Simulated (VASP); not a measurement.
# Cs2YAuI6 (Fm-3m) in VASP: single point with PBEsol

Aim: the single point of Cs2YAuI6 with PBEsol.

Program: VASP 6.6.1. These are calculated values, not measurements. Logs are shortened: lines on timing, memory, paths and dates and some standing lists are left out, and cuts for length are marked.

## Step 1: The cell of the first run

The structure is cubic, space group Fm-3m (No. 225). The conventional cell has a = 11.857 Å, b = 11.857 Å, c = 11.857 Å, α = 90.00°, β = 90.00°, γ = 90.00°. Within 5.5 Å of Cs (site symmetry -43m) lie 12 I at 4.19 Å and 4 Y at 5.13 Å and 4 Au at 5.13 Å. Y (site symmetry m-3m) has 6 I at 2.99 Å within 3.9 Å. Within 3.9 Å of Au (site symmetry m-3m) lie 6 I at 2.94 Å. I (site symmetry 4mm) has 1 Au at 2.94 Å and 1 Y at 2.99 Å within 3.9 Å.

## Step 2: Single point, PBEsol

Input file INCAR:

```
  PREC = Accurate
  ENCUT = 520
  EDIFF = 1E-6
  ISMEAR = 0
  SIGMA = 0.05
  LREAL = False
  LASPH = True
  NELM = 100
  ALGO = Normal
  ISIF = 2
  LWAVE = False
  LCHARG = True
  GGA = PS
  LELF = True
  LVHAR = True
  NBANDS = 52
```

Input file KPOINTS:

```
regular mesh
0
Gamma
  4 4 4
```

Input file POSCAR:

```
Cs2YAuI6
1.0
    0.0000000000      5.9286145131      5.9286145131
    5.9286145131      0.0000000000      5.9286145131
    5.9286145131      5.9286145131      0.0000000000
Cs Y Au I
2 1 1 6
Direct
    0.7500000000      0.7500000000      0.7500000000
    0.2500000000      0.2500000000      0.2500000000
    0.0000000000      0.0000000000      0.0000000000
    0.5000000000      0.5000000000      0.5000000000
    0.7480721638      0.2519278362      0.2519278362
    0.2519278362      0.2519278362      0.7480721638
    0.2519278362      0.7480721638      0.7480721638
    0.2519278362      0.7480721638      0.2519278362
    0.7480721638      0.2519278362      0.7480721638
    0.7480721638      0.7480721638      0.2519278362
```

Potentials or basis: VASP PAW PBE potentials, release 64 (Cs_sv, Y_sv, Au, I).

Started as:

```console
> cat potpaw_PBE.64/Cs_sv/POTCAR potpaw_PBE.64/Y_sv/POTCAR potpaw_PBE.64/Au/POTCAR potpaw_PBE.64/I/POTCAR > POTCAR
> mpirun -np 1 vasp_std > vasp.out
```

OUTCAR:

```text
PREC = Accurate
   ENCUT = 520
   EDIFF = 1E-6
   ISMEAR = 0
   LREAL = False
   LASPH = True
   NELM = 100
   ISIF = 2
   GGA = PS

 ion  position               nearest neighbor table
   1  0.750  0.750  0.750-
   2  0.250  0.250  0.250-
   3  0.000  0.000  0.000-   5 2.99   6 2.99   7 2.99   8 2.99   9 2.99  10 2.99
   4  0.500  0.500  0.500-   5 2.94   6 2.94   7 2.94   8 2.94   9 2.94  10 2.94
   5  0.748  0.252  0.252-   4 2.94   3 2.99
   6  0.252  0.252  0.748-   4 2.94   3 2.99
   7  0.252  0.748  0.748-   4 2.94   3 2.99
   8  0.252  0.748  0.252-   4 2.94   3 2.99
   9  0.748  0.252  0.748-   4 2.94   3 2.99
  10  0.748  0.748  0.252-   4 2.94   3 2.99

  LATTYP: Found a face centered cubic cell.
 ALAT       =    11.8572290262

  Lattice vectors:

 A1 = (   0.0000000000,   5.9286145131,   5.9286145131)
 A2 = (   5.9286145131,   0.0000000000,   5.9286145131)
 A3 = (   5.9286145131,   5.9286145131,   0.0000000000)

Analysis of symmetry for initial positions (statically):
=====================================================================
 Subroutine PRICEL returns:
 Original cell was already a primitive cell.

 Routine SETGRP: Setting up the symmetry group for a
 face centered cubic supercell.

 Subroutine GETGRP returns: Found 48 space group operations
 (whereof 48 operations were pure point group operations)
 out of a pool of 48 trial point group operations.

The static configuration has the point symmetry O_h .

Analysis of symmetry for dynamics (positions and initial velocities):
=====================================================================
 Subroutine PRICEL returns:
 Original cell was already a primitive cell.

 Routine SETGRP: Setting up the symmetry group for a
 face centered cubic supercell.

 Subroutine GETGRP returns: Found 48 space group operations
 (whereof 48 operations were pure point group operations)
 out of a pool of 48 trial point group operations.

The dynamic configuration has the point symmetry O_h .

 Subroutine INISYM returns: Found 48 space group operations
 (whereof 48 operations are pure point group operations),
 and found     1 'primitive' translations

----------------------------------------------------------------------------------------

                                     Primitive cell

  volume of cell :     416.7635

  direct lattice vectors                    reciprocal lattice vectors
     0.000000000  5.928614513  5.928614513    -0.084336736  0.084336736  0.084336736
     5.928614513  0.000000000  5.928614513     0.084336736 -0.084336736  0.084336736
     5.928614513  5.928614513  0.000000000     0.084336736  0.084336736 -0.084336736

  length of vectors
     8.384327051  8.384327051  8.384327051     0.146075513  0.146075513  0.146075513

  position of ions in fractional coordinates (direct lattice)
     0.750000000  0.750000000  0.750000000
     0.250000000  0.250000000  0.250000000
     0.000000000  0.000000000  0.000000000
     0.500000000  0.500000000  0.500000000
     0.748072164  0.251927836  0.251927836
     0.251927836  0.251927836  0.748072164
     0.251927836  0.748072164  0.748072164
     0.251927836  0.748072164  0.251927836
     0.748072164  0.251927836  0.748072164
     0.748072164  0.748072164  0.251927836

  ion indices of the primitive-cell ions
   primitive index   ion index
                 1           1
                 2           2
                 3           3
                 4           4
                 5           5
                 6           6
                 7           7
                 8           8
                 9           9
                10          10

----------------------------------------------------------------------------------------

 KPOINTS: regular mesh

Automatic generation of k-mesh.
 Grid dimensions read from file:
 generate k-points for:    4    4    4

 Generating k-lattice:

  Cartesian coordinates                     Fractional coordinates (reciprocal lattice)
    -0.021084184  0.021084184  0.021084184     0.250000000  0.000000000  0.000000000
     0.021084184 -0.021084184  0.021084184     0.000000000  0.250000000  0.000000000
     0.021084184  0.021084184 -0.021084184     0.000000000  0.000000000  0.250000000

  Length of vectors
     0.036518878  0.036518878  0.036518878

  Shift w.r.t. Gamma in fractional coordinates (k-lattice)
     0.000000000  0.000000000  0.000000000

 Subroutine IBZKPT returns following result:
 ===========================================

 Found      8 irreducible k-points:

 Following reciprocal coordinates:
            Coordinates               Weight
  0.000000  0.000000  0.000000      1.000000
  0.250000  0.000000  0.000000      8.000000
  0.500000  0.000000  0.000000      4.000000
  0.250000  0.250000  0.000000      6.000000
  0.500000  0.250000  0.000000     24.000000
 -0.250000  0.250000  0.000000     12.000000
  0.500000  0.500000  0.000000      3.000000
 -0.250000  0.500000  0.250000      6.000000
   k-points           NKPTS =      8   k-points in BZ     NKDIM =      8   number of bands    NBANDS=     52
   number of dos      NEDOS =    301   number of ions     NIONS =     10
   total plane-waves  NPLWV = 262144
   dimension x,y,z NGX =    64 NGY =   64 NGZ =   64
   dimension x,y,z NGXF=   128 NGYF=  128 NGZF=  128
   ions per type =               2   1   1   6
   NGX,Y,Z   is equivalent  to a cutoff of  12.69, 12.69, 12.69 a.u.
   NGXF,Y,Z  is equivalent  to a cutoff of  25.38, 25.38, 25.38 a.u.
 SYSTEM =  unknown system
   PREC   = accura    normal or accurate (medium, high low for compatibility)
   ISTART =      0    job   : 0-new  1-cont  2-samecut
   ICHARG =      2    charge: 1-file 2-atom 10-const
   ISPIN  =      1    spin polarized calculation?
   LNONCOLLINEAR =      F non collinear calculations
   LSORBIT =      F    spin-orbit coupling
   LASPH  =      T    aspherical Exc in radial PAW
   ENCUT  =  520.0 eV  38.22 Ry    6.18 a.u.  15.59 15.59 15.59*2*pi/ulx,y,z
   NELM   =    100;   NELMIN=  2; NELMDL= -5     # of ELM steps
   EDIFF  = 0.1E-05   stopping-criterion for ELM
   LREAL  =      F    real-space projection
   EDIFFG = 0.1E-04   stopping-criterion for IOM
   NSW    =      0    number of steps for IOM
   IBRION =     -1    ionic relax: 0-MD 1-quasi-New 2-CG
   NFREE  =      0    steps in history (QN), initial steepest desc. (CG)
   ISIF   =      2    stress and relaxation
   ISYM   =      2    0-nonsym 1-usesym 2-fastsym
   POTIM  = 0.5000    time-step for ionic-motion
   TEBEG  =    0.0;   TEEND  =   0.0 temperature during run
   PSTRESS=    0.0 pullay stress
   NELECT =      82.0000    total number of electrons
   NUPDOWN=      -1.0000    fix difference up-down
   EMIN   =  10.00;   EMAX   =-10.00  energy-range for DOS
   EFERMI =   0.00;   METHOD = LEGACY
   ISMEAR =     0;   SIGMA  =   0.05  broadening in eV -4-tet -1-fermi 0-gaus
   EFERMI_NEDOS =   21; number of points for ismear=-14 and -15
   IALGO  =     38    algorithm
   IMIX   =      4    mixing-type and parameters
     AMIX     =   0.40;   BMIX     =  1.00
     AMIX_MAG =   1.60;   BMIX_MAG =  1.00
  volume/ion in A,a.u.               =      41.68       281.25
  Fermi-wavevector in a.u.,A,eV,Ry     =   0.952174  1.799348 12.335518  0.906635
  Thomas-Fermi vector in A             =   2.080712
   LORBIT       =      0    0 simple, 1 ext, 2 COOP (PROOUT), +10 PAW based schemes
   GGA     = PS    functional components
   LHFCALC =     F    Hartree Fock is set to
   AEXX    =    0.0000 exact exchange contribution
   IVDW    =     0    specifies the selected vdW correction
   LEPSILON=     F    determine dielectric tensor
   LRPA    =     F    only Hartree local field effects (RPA)
 non-spin polarized calculation
 Gauss-broadening in eV      SIGMA  =   0.05
  energy-cutoff  :      520.00
  volume of cell :      416.76
 maximum number of plane-waves:     11278
 NGX is ok and might be reduce to    64
   NGX = 31   NGY = 31   NGZ = 31

 number of electron      81.9999996 magnetization

 Free energy of the ion-electron system (eV)
  ---------------------------------------------------
  ext. energy  EPLUGINS =         0.00000000
  ---------------------------------------------------
  free energy    TOTEN  =       -34.42755216 eV

  energy without entropy =      -34.42755216  energy(sigma->0) =      -34.42755216

 E-fermi :   2.6075     XC(G=0):  -8.2554

 val. band max:        2.2614213395   @ k =   0.5000   0.0000   0.0000
 cond. band min:       3.3548350701   @ k =   0.0000   0.0000   0.0000
 fundamental gap:      1.0934137306
 Fermi energy:         2.6074694281

 k-point     1 :       0.0000    0.0000    0.0000
  band No.  band energies     occupation
      1     -40.3188      2.00000
      2     -20.3534      2.00000
      3     -20.3534      2.00000
      4     -20.3534      2.00000
      5     -18.8043      2.00000
      6     -18.8015      2.00000
[... 44 lines left out ...]
     51       6.4666      0.00000
     52       6.4666      0.00000

 k-point     2 :       0.2500    0.0000    0.0000
  band No.  band energies     occupation
      1     -40.3188      2.00000
      2     -20.3534      2.00000
      3     -20.3534      2.00000
      4     -20.3534      2.00000
      5     -18.8039      2.00000
      6     -18.8019      2.00000
[... 44 lines left out ...]
     51       6.6227      0.00000
     52       6.7591      0.00000
[... 273 lines left out ...]
     51       7.6171      0.00000
     52       7.6937      0.00000

 k-point     8 :      -0.2500    0.5000    0.2500
  band No.  band energies     occupation
      1     -40.3188      2.00000
      2     -20.3534      2.00000
      3     -20.3534      2.00000
      4     -20.3534      2.00000
      5     -18.8028      2.00000
      6     -18.8028      2.00000
[... 44 lines left out ...]
     51       7.7336      0.00000
     52       7.7622      0.00000

------------------------ aborting loop because EDIFF is reached ----------------------------------------

  FORCE on cell =-STRESS in cart. coord.  units (eV):
  Direction    XX          YY          ZZ          XY          YZ          ZX
  --------------------------------------------------------------------------------------
  -------------------------------------------------------------------------------------
  Total       -0.0029051     -0.0029051     -0.0029051     -0.0000000     -0.0000000      0.0000000
  in kB       -0.0111683     -0.0111683     -0.0111683     -0.0000000     -0.0000000      0.0000000
  external PRESSURE =      -0.0111683 kB  Pullay stress =       0.0000000 kB

 VOLUME and BASIS-vectors are now :
 -----------------------------------------------------------------------------
  energy-cutoff  :      520.00
  volume of cell :      416.76
      direct lattice vectors                 reciprocal lattice vectors
     0.000000000  5.928614513  5.928614513    -0.084336736  0.084336736  0.084336736
     5.928614513  0.000000000  5.928614513     0.084336736 -0.084336736  0.084336736
     5.928614513  5.928614513  0.000000000     0.084336736  0.084336736 -0.084336736

 POSITION                                       TOTAL-FORCE (eV/Angst)
 -----------------------------------------------------------------------------------
      8.89292      8.89292      8.89292        -0.000000     -0.000000      0.000000
      2.96431      2.96431      2.96431        -0.000000     -0.000000      0.000000
      0.00000      0.00000      0.00000        -0.000000     -0.000000      0.000000
      5.92861      5.92861      5.92861        -0.000000     -0.000000      0.000000
      2.98717      5.92861      5.92861         0.004981     -0.000000      0.000000
      5.92861      5.92861      2.98717        -0.000000     -0.000000      0.004981
      8.87006      5.92861      5.92861        -0.004981     -0.000000      0.000000
      5.92861      2.98717      5.92861        -0.000000      0.004981      0.000000
      5.92861      8.87006      5.92861        -0.000000     -0.004981      0.000000
      5.92861      5.92861      8.87006        -0.000000     -0.000000     -0.004981
 -----------------------------------------------------------------------------------
    total drift:                               -0.000000     -0.000000     -0.000000

  FREE ENERGIE OF THE ION-ELECTRON SYSTEM (eV)
  ---------------------------------------------------
  free  energy   TOTEN  =       -34.4275521627 eV

  energy  without entropy=      -34.4275521627  energy(sigma->0) =      -34.42755216
```

Wall time 8.3 min (1 thread of Intel Xeon 8259CL, shared host); peak memory 0.68 GiB.

What came out:

```yaml
Free_energy: -34.4276 eV
Pressure: 0.0 GPa
Largest_force: 0.005 eV/Å
Band_gap_on_the_k_mesh: 1.09 eV (least direct gap 1.72 eV)
```

Forces on the atoms (eV/Å):
```
Cs   0.000  0.000  0.000
Cs   0.000  0.000  0.000
Y    0.000  0.000  0.000
Au   0.000  0.000  0.000
I    0.005  0.000  0.000
I    0.000  0.000  0.005
I   -0.005  0.000  0.000
I    0.000  0.005  0.000
I    0.000 -0.005  0.000
I    0.000  0.000 -0.005
```

Caveat: the PAW data sets were made with another functional, which shifts forces and pressure a little; spin-orbit coupling is left out, which moves the levels of the heavy elements. A k mesh can miss the band edges.
